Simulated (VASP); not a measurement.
# VPO4 (VPO4 (Cmcm)) (Cmcm) in VASP: relaxation of cell and atoms with PBEsol

Aim: the relaxation of cell and atoms of VPO4 (VPO4 (Cmcm)) with PBEsol.

Everything below comes from runs of VASP 6.6.1. Logs are shortened: lines on timing, memory, paths and dates and some standing lists are left out, and cuts for length are marked.

### Step 1. The cell of the first run

It takes space group Cmcm (No. 63, orthorhombic). Conventional cell: a = 5.222 Å, b = 7.791 Å, c = 6.339 Å, α = 90.00°, β = 90.00°, γ = 90.00°. V (site symmetry 2/m) has 6 O at 1.93 to 2.09 Å within 2.6 Å. Within 2.0 Å of P (site symmetry m2m) lie 4 O at 1.52 to 1.56 Å. O (site symmetry m) has 1 P at 1.56 Å and 2 V at 2.09 Å within 2.1 Å. Within 2.0 Å of O (site symmetry m) lie 1 P at 1.52 Å and 1 V at 1.93 Å.

### Step 2. Relaxation of cell and atoms, PBEsol, collinear spin, ferromagnetic start

The input, INCAR:

```
SYSTEM = VPO4
PREC     = Accurate       ! precision mode
ENCUT    = 600            ! plane-wave cutoff, eV
EDIFF    = 1E-6           ! SCF threshold, eV
ISMEAR   = -1             ! smearing method
SIGMA    = 0.01           ! smearing width, eV
LREAL    = .FALSE.        ! projectors in reciprocal space
LASPH    = .TRUE.         ! aspherical terms in the spheres
NELM     = 150            ! most SCF steps
ALGO     = Normal         ! electronic algorithm
ISIF     = 3              ! what is computed and relaxed
LWAVE    = .FALSE.        ! write WAVECAR
LCHARG   = .FALSE.        ! write CHGCAR
ISPIN    = 2              ! spin polarisation
MAGMOM   = 1 1 0 0 0 0 0 0 0 0 0 0 ! initial moments
LORBIT   = 11             ! projections on sites
LMAXMIX  = 4              ! l up to which the mixer works
GGA      = PS             ! functional
IBRION   = 2              ! ionic algorithm
NSW      = 80             ! ionic steps
EDIFFG   = -0.01          ! ionic threshold
KPAR     = 4
```

The input, KPOINTS:

```
regular mesh
0
G
  6 6 4
  0 0 0
```

The input, POSCAR:

```
VPO4
1.0
    2.6108564000     -3.8954605000      0.0000000000
    2.6108564000      3.8954605000      0.0000000000
    0.0000000000      0.0000000000      6.3394637000
V P O
2 2 8
Direct
    0.5000000000      0.5000000000      0.5000000000
    0.5000000000      0.5000000000      0.0000000000
    0.1491336600      0.8508663400      0.2500000000
    0.8508663400      0.1491336600      0.7500000000
    0.7896819800      0.7216380400      0.2500000000
    0.7216380400      0.7896819800      0.7500000000
    0.2103180200      0.2783619600      0.7500000000
    0.2783619600      0.2103180200      0.2500000000
    0.2556196000      0.7443804000      0.4501471400
    0.7443804000      0.2556196000      0.5498528600
    0.2556196000      0.7443804000      0.0498528600
    0.7443804000      0.2556196000      0.9501471400
```

Potentials or basis: VASP PAW PBE potentials, release 64 (V_sv, P, O).

The run is started by

```sh
> cat potpaw_PBE.64/V_sv/POTCAR potpaw_PBE.64/P/POTCAR potpaw_PBE.64/O/POTCAR > POTCAR
> mpirun -np 4 vasp_std > vasp.out
```

OUTCAR:

```text
SYSTEM = VPO4
   PREC = Accurate
   ENCUT = 600
   EDIFF = 1E-6
   ISMEAR = -1
   LREAL = .FALSE.
   LASPH = .TRUE.
   NELM = 150
   ISIF = 3
   ISPIN = 2
   LORBIT = 11
   GGA = PS
   IBRION = 2
   NSW = 80
   EDIFFG = -0.01

 ion  position               nearest neighbor table
   1  0.500  0.500  0.500-   9 1.93  10 1.93   7 2.09   8 2.09   5 2.09   6 2.09
   2  0.500  0.500  0.000-  11 1.93  12 1.93   7 2.09   8 2.09   5 2.09   6 2.09
   3  0.149  0.851  0.250-   9 1.52  11 1.52   5 1.56   8 1.56
   4  0.851  0.149  0.750-  10 1.52  12 1.52   6 1.56   7 1.56
   5  0.790  0.722  0.250-   3 1.56   2 2.09   1 2.09
   6  0.722  0.790  0.750-   4 1.56   2 2.09   1 2.09
   7  0.210  0.278  0.750-   4 1.56   2 2.09   1 2.09
   8  0.278  0.210  0.250-   3 1.56   2 2.09   1 2.09
   9  0.256  0.744  0.450-   3 1.52   1 1.93
  10  0.744  0.256  0.550-   4 1.52   1 1.93
  11  0.256  0.744  0.050-   3 1.52   2 1.93
  12  0.744  0.256  0.950-   4 1.52   2 1.93

  LATTYP: Found a base centered orthorhombic cell.
 ALAT       =     5.2217128000
 B/A-ratio  =     1.4920240347
 C/A-ratio  =     1.2140582875

  Lattice vectors:

 A1 = (   2.6108564000,  -3.8954605000,   0.0000000000)
 A2 = (   2.6108564000,   3.8954605000,   0.0000000000)
 A3 = (   0.0000000000,   0.0000000000,   6.3394637000)

Analysis of symmetry for initial positions (statically):
=====================================================================
 Subroutine PRICEL returns:
 Original cell was already a primitive cell.

 Routine SETGRP: Setting up the symmetry group for a
 base centered orthorhombic supercell.

 Subroutine GETGRP returns: Found  8 space group operations
 (whereof  4 operations were pure point group operations)
 out of a pool of  8 trial point group operations.

The static configuration has the point symmetry C_2h.
 The point group associated with its full space group is D_2h.

Analysis of symmetry for dynamics (positions and initial velocities):
=====================================================================
 Subroutine PRICEL returns:
 Original cell was already a primitive cell.

 Routine SETGRP: Setting up the symmetry group for a
 base centered orthorhombic supercell.

 Subroutine GETGRP returns: Found  8 space group operations
 (whereof  4 operations were pure point group operations)
 out of a pool of  8 trial point group operations.

The dynamic configuration has the point symmetry C_2h.
 The point group associated with its full space group is D_2h.

Analysis of structural, dynamic, and magnetic symmetry:
=====================================================================
 Subroutine PRICEL returns:
 Original cell was already a primitive cell.

 Routine SETGRP: Setting up the symmetry group for a
[... 174 lines left out ...]
  free energy    TOTEN  =       -99.59299751 eV

  energy without entropy =      -99.59076784  energy(sigma->0) =      -99.59188267

------------------------ aborting loop because EDIFF is reached ----------------------------------------

  FORCE on cell =-STRESS in cart. coord.  units (eV):
  Direction    XX          YY          ZZ          XY          YZ          ZX
  --------------------------------------------------------------------------------------
  -------------------------------------------------------------------------------------
  Total        0.3866638      0.0399616      0.1752882      0.0000000      0.0000000      0.0000000
  in kB        4.8041854      0.4965111      2.1779045      0.0000000      0.0000000      0.0000000
  external PRESSURE =       2.4928670 kB  Pullay stress =       0.0000000 kB
[... 119 lines left out ...]
  FREE ENERGIE OF THE ION-ELECTRON SYSTEM (eV)
  ---------------------------------------------------
  free  energy   TOTEN  =       -99.6285707562 eV

  energy  without entropy=      -99.6262025104  energy(sigma->0) =      -99.62738663

[... ionic steps 4 to 14 ...]

--------------------------------------- Ionic step       15  -------------------------------------------

 number of electron      84.0000005 magnetization       4.0000003

------------------------ aborting loop because EDIFF is reached ----------------------------------------
[... 87 lines left out ...]
--------------------------------------- Ionic step       17  -------------------------------------------

 number of electron      84.0000005 magnetization       4.0000003

 Free energy of the ion-electron system (eV)
  ---------------------------------------------------
  ext. energy  EPLUGINS =         0.00000000
  ---------------------------------------------------
  free energy    TOTEN  =       -99.63986820 eV

  energy without entropy =      -99.63756374  energy(sigma->0) =      -99.63871597

 E-fermi :   5.8670     XC(G=0): -11.0492

 val. band max:        5.8669263429   @ k =   0.5000   0.5000   0.0000
 cond. band min:       5.8681262334   @ k =  -0.3333   0.3333   0.0000
 fundamental gap:      0.0011998905
 Fermi energy:         5.8670399470

 spin component 1

 k-point     1 :       0.0000    0.0000    0.0000
  band No.  band energies     occupation
      1     -59.7298      1.00000
      2     -59.7201      1.00000
      3     -33.7944      1.00000
      4     -33.7768      1.00000
      5     -33.7438      1.00000
      6     -33.7190      1.00000
[... 1285 lines left out ...]
     50       8.7381      0.00000
     51      12.2141      0.00000

 [... further k-points ...]

 spin component 2

 k-point     1 :       0.0000    0.0000    0.0000
  band No.  band energies     occupation
      1     -57.8399      1.00000
      2     -57.8296      1.00000
      3     -32.1587      1.00000
      4     -32.1434      1.00000
      5     -31.9210      1.00000
      6     -31.8907      1.00000
[... 1326 lines left out ...]
  FREE ENERGIE OF THE ION-ELECTRON SYSTEM (eV)
  ---------------------------------------------------
  free  energy   TOTEN  =       -99.6398682019 eV

  energy  without entropy=      -99.6375637441  energy(sigma->0) =      -99.63871597

 reached required accuracy - stopping structural energy minimisation

 total charge

# of ion       s       p       d       tot
------------------------------------------
    1        2.215   6.230   2.939  11.383
    2        2.215   6.230   2.939  11.383
    3        0.914   1.510   0.000   2.424
    4        0.914   1.510   0.000   2.424
    5        1.550   3.585   0.000   5.135
    6        1.550   3.585   0.000   5.135
    7        1.550   3.585   0.000   5.135
    8        1.550   3.585   0.000   5.135
    9        1.565   3.595   0.000   5.159
   10        1.565   3.595   0.000   5.159
   11        1.565   3.595   0.000   5.159
   12        1.565   3.595   0.000   5.159
--------------------------------------------------
tot         18.714  44.199   5.877  68.790

 magnetization (x)

# of ion       s       p       d       tot
------------------------------------------
    1        0.015   0.014   1.839   1.868
    2        0.015   0.014   1.839   1.868
    3        0.007   0.013   0.000   0.020
    4        0.007   0.013   0.000   0.020
    5       -0.002  -0.011   0.000  -0.013
    6       -0.002  -0.011   0.000  -0.013
    7       -0.002  -0.011   0.000  -0.013
    8       -0.002  -0.011   0.000  -0.013
    9       -0.001  -0.012   0.000  -0.012
   10       -0.001  -0.012   0.000  -0.012
   11       -0.001  -0.012   0.000  -0.012
   12       -0.001  -0.012   0.000  -0.012
--------------------------------------------------
tot          0.035  -0.037   3.678   3.677
```

OSZICAR:

```text
N       E                     dE             d eps       ncg     rms          rms(c)
DAV:   1     0.102988049433E+04    0.10299E+04   -0.51741E+04  8116   0.188E+03
DAV:   2    -0.193341976176E+02   -0.10492E+04   -0.10057E+04  9136   0.504E+02
DAV:   3    -0.112679926488E+03   -0.93346E+02   -0.92418E+02  8636   0.162E+02
[... 176 lines left out ...]
       N       E                     dE             d eps       ncg     rms          rms(c)
DAV:   1    -0.996398907544E+02   -0.53306E-04   -0.35092E-03  8079   0.379E-01    0.576E-02
DAV:   2    -0.996398691023E+02    0.21652E-04   -0.14218E-04  9286   0.822E-02    0.318E-02
DAV:   3    -0.996398619099E+02    0.71923E-05   -0.35593E-05  8855   0.314E-02    0.155E-02
DAV:   4    -0.996398682598E+02   -0.63499E-05   -0.43192E-05  6725   0.168E-02    0.232E-02
DAV:   5    -0.996398682019E+02    0.57916E-07   -0.11834E-06  4725   0.712E-03
  17 F= -.99639868E+02 E0= -.99638716E+02  d E =-.308002E-04  mag=     4.0000
```

CONTCAR:

```text
VPO4
   1.00000000000000
     2.6037906283709797   -3.8952673289068414    0.0000000000000000
     2.6037906283709797    3.8952673289068414   -0.0000000000000000
     0.0000000000000000   -0.0000000000000000    6.2780305636238074
  V               P               O
     2     2     8
Direct
     0.5000000000000000    0.5000000000000000    0.5000000000000000
     0.5000000000000000    0.5000000000000000    0.0000000000000000
     0.1497883801639773    0.8502116198360226    0.2500000000000000
     0.8502116198360226    0.1497883801639773    0.7500000000000000
     0.7865003197676027    0.7200602080421588    0.2500000000000000
     0.7200602080421588    0.7865003197676027    0.7500000000000000
     0.2134996802323973    0.2799397919578415    0.7500000000000000
     0.2799397919578415    0.2134996802323973    0.2500000000000000
     0.2563044763334498    0.7436955236665503    0.4537410143117886
     0.7436955236665503    0.2563044763334498    0.5462589856882113
     0.2563044763334498    0.7436955236665503    0.0462589856882113
     0.7436955236665503    0.2563044763334498    0.9537410143117887

  0.00000000E+00  0.00000000E+00  0.00000000E+00
  0.00000000E+00  0.00000000E+00  0.00000000E+00
  0.00000000E+00  0.00000000E+00  0.00000000E+00
  0.00000000E+00  0.00000000E+00  0.00000000E+00
  0.00000000E+00  0.00000000E+00  0.00000000E+00
  0.00000000E+00  0.00000000E+00  0.00000000E+00
  0.00000000E+00  0.00000000E+00  0.00000000E+00
  0.00000000E+00  0.00000000E+00  0.00000000E+00
  0.00000000E+00  0.00000000E+00  0.00000000E+00
  0.00000000E+00  0.00000000E+00  0.00000000E+00
  0.00000000E+00  0.00000000E+00  0.00000000E+00
  0.00000000E+00  0.00000000E+00  0.00000000E+00
```

Wall time 22 min (4 MPI ranks of Intel Xeon 6975P-C (Granite Rapids), shared host); peak memory 0.65 GiB.

Results:

| Quantity | Value |
| --- | --- |
| Free energy | -99.6399 eV |
| Relaxed volume | 10.61 Å³/atom |
| Relaxed cell | a = 4.685 Å, b = 4.685 Å, c = 6.278 Å, α = 90.00°, β = 90.00°, γ = 112.48° |
| Space group after relaxing (to 0.05 Å) | Cmcm (No. 63) |
| Energy gained by relaxing | 3.9 meV/atom |
| Ionic steps | 17 |
| Pressure after relaxing | 0.0 GPa |
| Largest force after relaxing | 0.010 eV/Å |
| Band gap on the k mesh | zero (filled and empty bands overlap) |
| Net moment | 4.00 μB per cell |
| Site moments | V +1.87; P +0.02; O -0.01 μB |
| Valence electrons inside the program's atomic spheres | V 11.38; P 2.42; O 5.13, 5.16 |

Forces on the atoms (eV/Å):
```
V    0.000  0.000  0.000
V    0.000  0.000  0.000
P    0.000 -0.002  0.000
P    0.000  0.002  0.000
O    0.002  0.010  0.000
O    0.002 -0.010  0.000
O   -0.002 -0.010  0.000
O   -0.002  0.010  0.000
O    0.000 -0.001 -0.004
O    0.000  0.001  0.004
O    0.000 -0.001  0.004
O    0.000  0.001 -0.004
```

Step by step:
```
step  energy change (eV)  largest force (eV/Å)  pressure (GPa)  volume (Å³)
   1              0.0000                0.7115            0.25       128.95
   2              0.0610                1.1561           -4.37       129.26
   3             -0.0356                0.1084           -1.66       129.07
   4             -0.0406                0.2470            0.81       127.29
   5             -0.0426                0.1263           -0.06       127.90
   6             -0.0436                0.2717            0.39       127.34
   7             -0.0445                0.1114            0.19       127.57
   8             -0.0460                0.0295            0.03       127.49
   9             -0.0461                0.0329            0.02       127.48
  10             -0.0464                0.0218           -0.09       127.48
  11             -0.0465                0.0400           -0.20       127.49
  12             -0.0467                0.0198           -0.10       127.43
  13             -0.0468                0.0397            0.03       127.36
  14             -0.0468                0.0153            0.02       127.35
  15             -0.0468                0.0167            0.03       127.34
  16             -0.0468                0.0184            0.04       127.34
  17             -0.0469                0.0099            0.00       127.35
```

Final structure:
```
CELL_PARAMETERS angstrom
2.60379 -3.89527 0.00000
2.60379 3.89527 0.00000
0.00000 0.00000 6.27803
ATOMIC_POSITIONS crystal
V 0.50000 0.50000 0.50000
V 0.50000 0.50000 0.00000
P 0.14979 0.85021 0.25000
P 0.85021 0.14979 0.75000
O 0.78650 0.72006 0.25000
O 0.72006 0.78650 0.75000
O 0.21350 0.27994 0.75000
O 0.27994 0.21350 0.25000
O 0.25630 0.74370 0.45374
O 0.74370 0.25630 0.54626
O 0.25630 0.74370 0.04626
O 0.74370 0.25630 0.95374
```

Levels at points of the mesh, in eV from the Fermi level:
Spin up:
```
           k point  band 40  band 41  band 42  band 43  band 44  band 45  band 46  band 47  band 48  band 49
(0.00, 0.00, 0.00)    -2.60    -1.17    -0.41     0.02     0.02     0.04     0.18     1.58     2.12     2.31
(0.50, 0.00, 0.00)    -3.14    -1.01    -0.32    -0.09    -0.05     0.08     0.24     1.56     1.60     2.68
(0.50, 0.50, 0.00)    -3.11    -1.39    -0.42    -0.28    -0.26     0.00     0.47     1.33     2.12     2.37
(0.00, 0.00, 0.50)    -2.60    -0.68    -0.68    -0.03    -0.03     0.09     0.09     2.07     2.07     2.21
(0.50, 0.00, 0.50)    -3.46    -0.45    -0.45    -0.09    -0.09     0.09     0.09     1.55     1.55     2.60
(0.50, 0.50, 0.50)    -3.07    -0.74    -0.74    -0.31    -0.31     0.15     0.15     2.14     2.14     2.26
```
Spin down:
```
           k point  band 37  band 38  band 39  band 40  band 41  band 42  band 43  band 44
(0.00, 0.00, 0.00)    -3.59    -2.83    -2.66    -2.62     1.09     1.47     1.61     1.86
(0.50, 0.00, 0.00)    -3.52    -3.32    -3.18    -3.12     1.18     1.38     1.52     2.03
(0.50, 0.50, 0.00)    -3.57    -3.38    -3.09    -2.92     0.78     1.04     1.70     1.75
(0.00, 0.00, 0.50)    -3.51    -3.51    -2.61    -2.61     1.53     1.53     1.67     1.67
(0.50, 0.00, 0.50)    -3.48    -3.48    -3.40    -3.40     1.44     1.44     1.85     1.85
(0.50, 0.50, 0.50)    -3.31    -3.31    -3.04    -3.04     1.44     1.44     1.53     1.53
```

Caveat: the PAW data sets were made with another functional, which shifts forces and pressure a little; semilocal functionals often make such compounds metallic where correlation or magnetic order opens a gap, which also shifts bond lengths. With open d or f shells a metallic result of PBEsol can be an artefact of self-interaction; +U or a hybrid may open a gap.
